# InAs: the gap at Γ and the valence band

HSE06 with spin–orbit coupling gives the spin–orbit splitting of InAs as 0.37 eV against a measured 0.38, and the gap as 0.35 eV against 0.42. HSE06 without the coupling gives a gap of 0.41 eV, but that closeness seems to come from errors that offset each other, the missing coupling and a slightly large cell. PBE finds no gap, and its first and third valence peaks lie closer together than in the photoemission spectrum by more than rounding allows.

## The measurements

The values come from "A single-source precursor approach to solution processed indium arsenide thin films" (2016, doi:10.1039/c6tc02293f). Only the three photoemission peaks were measured on the film; the gap and splitting were taken from earlier experiments.

| quantity, as the paper describes it | measured | unit | conditions | method | source |
| --- | --- | --- | --- | --- | --- |
| band energy: first valence-band peak, binding energy | 1 | eV | – | valence-band XPS; sputter-cleaned AACVD film on glass | this paper |
| band energy: second valence-band peak, binding energy | 5 | eV | – | valence-band XPS; sputter-cleaned AACVD film on glass | this paper |
| band energy: third valence-band peak, binding energy | 11 | eV | – | valence-band XPS; sputter-cleaned AACVD film on glass | this paper |
| gap: fundamental direct gap at Gamma, low-temperature literature value | 0.42 | eV | – | –; literature data | earlier work, as cited there |
| spin orbit splitting: valence-band spin-orbit splitting at Gamma | 0.38 | eV | – | –; literature data | earlier work, as cited there |

The table calls the gap a low-temperature value. The paper's wording is low-energy data, probably a slip, since its introduction also quotes 0.35 eV. From memory, InAs has a gap of about 0.42 eV when cold and 0.35 eV at room temperature. A calculation with static nuclei belongs beside the cold value, so a computed 0.35 eV is a miss.

## Choice of levels

All runs used VASP 6.6.1. For peaks several eV apart, PBE should give the order and rough positions within minutes. For the gap, LDA and PBE were expected to fail, r2SCAN to recover a little, and TB-mBJ, a potential designed for gaps, to do much better at modest cost. HSE06 adds screened exact exchange; PBE0 leaves it unscreened and should overshoot in a narrow-gap crystal. Arsenic and indium are heavy enough that spin–orbit coupling must be included before a functional is judged.

Every level used the PBEsol cell, $a = 6.091$ Å. The usual room-temperature value, recalled, is 6.06 Å, and the film's diffraction angles fit it. The crystal was metallic in PBEsol, yet was relaxed with a mesh and narrow smearing chosen for a semiconductor. The small difference between the free energy and its extrapolation to zero smearing does not bound that error, which would probably soften optical phonons by up to a few per cent; none are used here.

| quantity | level | computed | measured | computed − measured | CPU time in min (processor) |
| --- | --- | --- | --- | --- | --- |
| First valence-band peak (XPS) (eV) | PBE at the PBEsol cell | 1.87 | 1 | +0.87 | 1.9 (Xeon 8559C) |
| Second valence-band peak (XPS) (eV) | PBE at the PBEsol cell | 5.38 | 5 | +0.38 | 1.9 (Xeon 8559C) |
| Third valence-band peak (XPS) (eV) | PBE at the PBEsol cell | 10.20 | 11 | −0.80 | 1.9 (Xeon 8559C) |
| Direct gap at Γ (eV) | LDA at the PBEsol cell | 0.00 | 0.42 | −0.42 (−100.0 %) | 1.8 (Xeon 8559C) |
|  | PBE at the PBEsol cell | 0.00 |  | −0.42 (−100.0 %) | 2.1 (Xeon 8559C) |
|  | PBE+SOC at the PBEsol cell | 0.00 |  | −0.42 (−100.0 %) | 14 (Xeon 8559C) |
|  | r2SCAN at the PBEsol cell | 0.13 |  | −0.29 (−69.1 %) | 5.7 (Xeon 8559C) |
|  | TB-mBJ at the PBEsol cell | 0.60 |  | +0.18 (+42.5 %) | 3 (Xeon 8559C) |
|  | TB-mBJ+SOC at the PBEsol cell | 0.50 |  | +0.075 (+18.0 %) | 40 (Xeon 8559C) |
|  | HSE06 at the PBEsol cell, 8×8×8 mesh | 0.41 |  | −0.009 (−2.1 %) | 93 (EPYC 9R45) |
|  | HSE06+SOC at the PBEsol cell, 4×4×4 mesh | 0.35 |  | −0.073 (−17.4 %) | 68 (Xeon 8259CL) |
|  | PBE0 at the PBEsol cell, 8×8×8 mesh | 0.91 |  | +0.49 (+116.6 %) | 86 (EPYC 9R45) |
| Spin-orbit splitting at Γ (eV) | TB-mBJ+SOC at the PBEsol cell | 0.31 | 0.38 | −0.066 (−17.3 %) | 40 (Xeon 8559C) |
|  | HSE06+SOC at the PBEsol cell, 4×4×4 mesh | 0.37 |  | −0.006 (−1.5 %) | 68 (Xeon 8259CL) |

On the Xeon 8559C, with one mesh, spin–orbit coupling raised the TB-mBJ cost from 3 to 40 CPU minutes. The hybrids took 68 to 93 minutes, on other processors and coarser meshes.

## The valence-band peaks

The density of states takes two steps: a self-consistent charge density, then fixed-density bands (`ICHARG = 11`) on a finer mesh with the tetrahedron method (`ISMEAR = -5`). The last lines of the output show the density of states vanishing at the Fermi energy, so the computed zero is the valence-band top. The peaks were read after broadening the curve with a Gaussian of 0.94 eV full width, roughly the resolution of photoemission, and without photoionisation cross-sections; the authors used a 0.47 eV Gaussian for theirs, without saying which measure of width is meant.

The input:

```
=== INCAR.step1 ===
SYSTEM = InAs
PREC = Accurate
ENCUT = 520
EDIFF = 1E-7
ISMEAR = 0
SIGMA = 0.03
LREAL = .False.
LASPH = .True.
NELM = 80
ALGO = Fast
ISIF = 2
LWAVE = .False.
LCHARG = .True.
GGA = PE
KPAR = 4
=== INCAR.step2 ===
SYSTEM = InAs
PREC = Accurate
ENCUT = 520
EDIFF = 1E-7
ISMEAR = -5
SIGMA = 0.03
LREAL = .False.
LASPH = .True.
NELM = 80
ALGO = Fast
ISIF = 2
LWAVE = .False.
LCHARG = .False.
GGA = PE
LORBIT = 11
KPAR = 4
NEDOS = 2001
ICHARG = 11
=== KPOINTS.step1 ===
Automatic mesh
0
Gamma
  10 10 10
  0 0 0
=== KPOINTS.step2 ===
Automatic mesh
0
Gamma
  15 15 15
  0 0 0
=== POSCAR ===
InAs
1.0
    0.0000000000      3.0454540631      3.0454540631
    3.0454540631      0.0000000000      3.0454540631
    3.0454540631      3.0454540631      0.0000000000
  In              As
     1     1
Direct
     0.0000000000000000    0.0000000000000000    0.0000000000000000
     0.2500000000000000    0.2500000000000000    0.2500000000000000
=== PAW datasets ===
In_d As (PBE set)
[the cell comes from an earlier relaxation]
```

Launched with:

```
cp INCAR.step1 INCAR
cp KPOINTS.step1 KPOINTS
mpirun -np 4 vasp_std > vasp.out
cp INCAR.step2 INCAR
cp KPOINTS.step2 KPOINTS
mpirun -np 4 vasp_std > vasp.out
```

Output ([...] marks what is left out):

```
--- OSZICAR ---
N       E                     dE             d eps       ncg     rms          rms(c)
[...]
RMM:  11    -0.769807643746E+01   -0.96755E-07   -0.10130E-06  2592   0.707E-03
RMM:  12    -0.769807645614E+01   -0.18682E-07   -0.21739E-07  2104   0.465E-03
   1 F= -.76980765E+01 E0= -.76980765E+01  d E =0.000000E+00
--- OUTCAR ---
 Subroutine INISYM returns: Found 24 space group operations
 Found    120 irreducible k-points:
   k-points           NKPTS =    120   k-points in BZ     NKDIM =    120   number of bands    NBANDS=     13
[...]
 Fermi energy:         4.2924699508
[...]
[total density of states near the Fermi level, from vasprun.xml: E (eV), states/eV per cell]
     4.1081    0.2383
     4.1599    0.1662
     4.2116    0.1433
     4.2634    0.0192
     4.3151    0.0000
     4.3668    0.0001
     4.4186    0.0004
     4.4703    0.0007
     4.5221    0.0012
```

It took 42 s of wall time (1.9 min of CPU time) on 4 MPI ranks of Intel Xeon Platinum 8559C (Emerald Rapids), shared host; peak memory 0.22 GiB.

The first two peaks come out too deep, by 0.87 and 0.38 eV, and the third too shallow, by 0.80 eV. Because the signs differ, no shift of the energy zero can mend all three. The authors place the band edge near zero and explain this by a surface Fermi level near mid-gap. Counting from such a level would deepen every computed peak, helping the third and worsening the others.

The measured positions are whole numbers, so the second peak's miss lies within rounding, and a spacing may be off by up to 1 eV. The first and third peaks are 10 eV apart in the measurement and about 8.3 eV in PBE, a shortfall that rounding cannot cover. Semilocal functionals usually place deep s-like bands too high by several tenths of an eV or more, which fits the third peak but does not explain the first. The band runs agree: at X the s-like level lies 9.80 eV below the valence top in PBE and 10.8 eV in HSE06, while the highest filled level there deepens too, from 2.25 to 2.45 eV.

The first peak is broad, with two features at its top and a shoulder at 3 eV. The computed maximum at 1.87 eV falls between peak and shoulder, so broadening and the choice of centre may account for much of that miss; this is conjecture. Missing photoionisation cross-sections could also move the maxima. Film disorder is a less likely cause, since the paper reports that a commercial InAs standard gave a matching spectrum. Both samples had been sputter-cleaned, however, so surface damage from that step is not excluded.

The authors' own simulation, an HSE hybrid with 31 % exact exchange, spin–orbit coupling and cross-sections, is reported to agree excellently with the measured spectrum, but no computed peak positions are listed to set beside these.

## The gap and the splitting

The second run starts from PBE orbitals and switches on screened exchange (`LHFCALC`, `HFSCREEN = 0.2`) with spin–orbit coupling (`LSORBIT`). Both results are read from the Γ line near the end: four levels at 4.0126 eV, below them two at 3.6383 eV, and the conduction minimum at 4.3595 eV.

Input file:

```
=== INCAR.step1 ===
  PREC = Accurate
  ENCUT = 520
  EDIFF = 1E-5
  ISMEAR = 0
  SIGMA = 0.03
  LREAL = F
  LASPH = T
  NELM = 80
  ALGO = Normal
  ISIF = 2
  LWAVE = T
  LCHARG = F
  MAGMOM = 0 0 0 0 0 0
  LORBIT = 11
  LSORBIT = T
  GGA_COMPAT = F
  KPAR = 4
  GGA = PE
=== INCAR.step2 ===
  PREC = Accurate
  ENCUT = 520
  EDIFF = 1E-6
  ISMEAR = 0
  SIGMA = 0.03
  LREAL = F
  LASPH = T
  NELM = 80
  ALGO = Normal
  ISIF = 2
  LWAVE = F
  LCHARG = F
  MAGMOM = 0 0 0 0 0 0
  LORBIT = 11
  LSORBIT = T
  GGA_COMPAT = F
  GGA = PE
  LHFCALC = T
  HFSCREEN = 0.2
  PRECFOCK = Fast
  KPAR = 4
  ISTART = 1
=== KPOINTS ===
regular mesh
0
Gamma
  4 4 4
=== KPOINTS_OPT (laid for the last step alone) ===
explicit points
6
Reciprocal
 0.0000000000  0.0000000000  0.0000000000 1
 0.3750000000  0.3750000000  0.7500000000 1
 0.5000000000  0.5000000000  0.5000000000 1
 0.6250000000  0.2500000000  0.6250000000 1
 0.5000000000  0.2500000000  0.7500000000 1
 0.5000000000  0.0000000000  0.5000000000 1
=== POSCAR ===
InAs
1.0
    0.0000000000      3.0454540631      3.0454540631
    3.0454540631      0.0000000000      3.0454540631
    3.0454540631      3.0454540631      0.0000000000
  In              As
     1     1
Direct
     0.0000000000000000    0.0000000000000000    0.0000000000000000
     0.2500000000000000    0.2500000000000000    0.2500000000000000
=== PAW datasets ===
In_d As (PBE set)
[the cell comes from an earlier relaxation]
```

Command:

```
cp INCAR.step1 INCAR
mpirun -np 4 vasp_ncl > vasp.out
cp INCAR.step2 INCAR
mpirun -np 4 vasp_ncl > vasp.out
```

Output ([...] marks what is left out):

```
--- OSZICAR ---
N       E                     dE             d eps       ncg     rms          rms(c)
[...]
DAV:   8    -0.918468270520E+01    0.29445E-05   -0.21410E-06   498   0.163E-02    0.213E-01
DAV:   9    -0.918468231948E+01    0.38572E-06   -0.95448E-07   476   0.975E-03
   1 F= -.91846823E+01 E0= -.91846823E+01  d E =-.375566E-15  mag=    -0.0000    -0.0000    -0.0000
--- OUTCAR ---
 Subroutine INISYM returns: Found 24 space group operations
 Found     10 irreducible k-points:
   k-points           NKPTS =     10   k-points in BZ     NKDIM =     64   number of bands    NBANDS=     26
[...]
 Fermi energy:         4.1711366072
[...]
 val. band max:        4.0124705655   @ k =   0.0000   0.0000   0.0000
 cond. band min:       4.3596747700   @ k =   0.0000   0.0000   0.0000
 fundamental gap:      0.3472042045
[...]
 magnetization (x)
# of ion       s       p       d       tot
    1        0.000  -0.000  -0.000  -0.000
    2       -0.000   0.000  -0.000   0.000
tot         -0.000   0.000  -0.000   0.000
[...]
[levels in eV at the symmetry points, from vasprun.xml: the highest filled | the lowest empty]
  Γ     3.6383   3.6383   4.0126   4.0126   4.0126   4.0126  |   4.3595   4.3595   8.2665   8.2665
  K    -2.2039  -2.1481   0.4568   0.4585   1.8381   1.8423  |   6.6789   6.6810   8.9318   8.9846
  L    -2.2447  -2.2447   2.7156   2.7156   2.9820   2.9820  |   5.5265   5.5265   9.2626   9.2626
  U    -2.2039  -2.1481   0.4568   0.4585   1.8381   1.8423  |   6.6789   6.6810   8.9318   8.9846
  W    -2.1989  -2.1356   0.7301   0.8347   0.8425   0.9685  |   8.8119   8.8889   8.9569   9.0352
  X    -2.3300  -2.3300   1.4286   1.4286   1.4458   1.4458  |   6.0711   6.0711   6.6425   6.6425
  valence top 4.0126, conduction bottom 4.3595 over the mesh and all further points
```

Time: 17 min of wall time (68 min of CPU time) on 4 MPI ranks of Intel Xeon Platinum 8259CL at 2.50GHz (Skylake/Cascade Lake), shared host; peak memory 0.41 GiB.

This run used a 4×4×4 mesh, HSE06 without coupling 8×8×8, so their difference is not the spin–orbit shift alone. To first order the coupling leaves the mean of the six valence levels in place. Measured from that mean, the gap here is about 0.47 eV, against 0.41 eV on the finer mesh. The coarse mesh therefore seems to widen the gap by some 0.06 eV, and a matched run would land near 0.29 eV. HSE06 without coupling drifts the same way, giving 0.42 eV on a 6×6×6 mesh.

The cell works the other way. By the usual pressure dependence of the InAs gap, a lattice 0.5 % too long costs roughly 0.1 eV. Restoring the usual cell would bring HSE06 with coupling back towards 0.42 eV, but would carry TB-mBJ with coupling, now at 0.50 eV, further above it. As tabulated, the two miss the gap by nearly equal amounts on opposite sides and on different meshes, which does not rank them; the rough corrections favour HSE06 without proving it. For the splitting, TB-mBJ gives 0.31 eV, 17 % short, while HSE06 comes within 0.01 eV, again on the coarser mesh. PBE with coupling, not tabled for this quantity, has twofold levels 0.339 and 0.415 eV below the top at Γ. The deeper one fits the sunken s-like level discussed below, which leaves 0.34 eV for the splitting, nearer the measured value than TB-mBJ. HSE06 with coupling on the 8×8×8 mesh at the measured lattice constant would test these estimates directly, apart from a small zero-point shift in the measured gap. The authors' hybrid gave 0.42 eV for the gap and 0.39 eV for the splitting, but with more exact exchange and its own relaxed cell.

PBE0, at 0.91 eV (0.97 eV on a 6×6×6 mesh), overshoots by far more than coupling could remove. The r2SCAN gap of 0.13 eV would nearly vanish with it. The zeros of LDA and PBE, and of PBE with coupling, carry no sign and hide inverted bands: without coupling, the top level at Γ is only partly filled, and a single level lies 0.51 eV below it in LDA and 0.31 eV in PBE. Read as the sunken s-like conduction level, it makes the true errors about 0.9 and 0.7 eV. A computed optical spectrum was too spiky on its mesh to offer peak positions as a check.

## Physical reading

The splitting belongs largely to the arsenic 4p shell near its nucleus, where bond length and mesh should matter little. The gap separates those p-like levels from an s-like antibonding level that sinks as the bonds lengthen and rises with exact exchange. In InAs the two lie so close that shifts of a tenth of an eV, harmless in a wide-gap crystal, are a quarter of the whole gap.
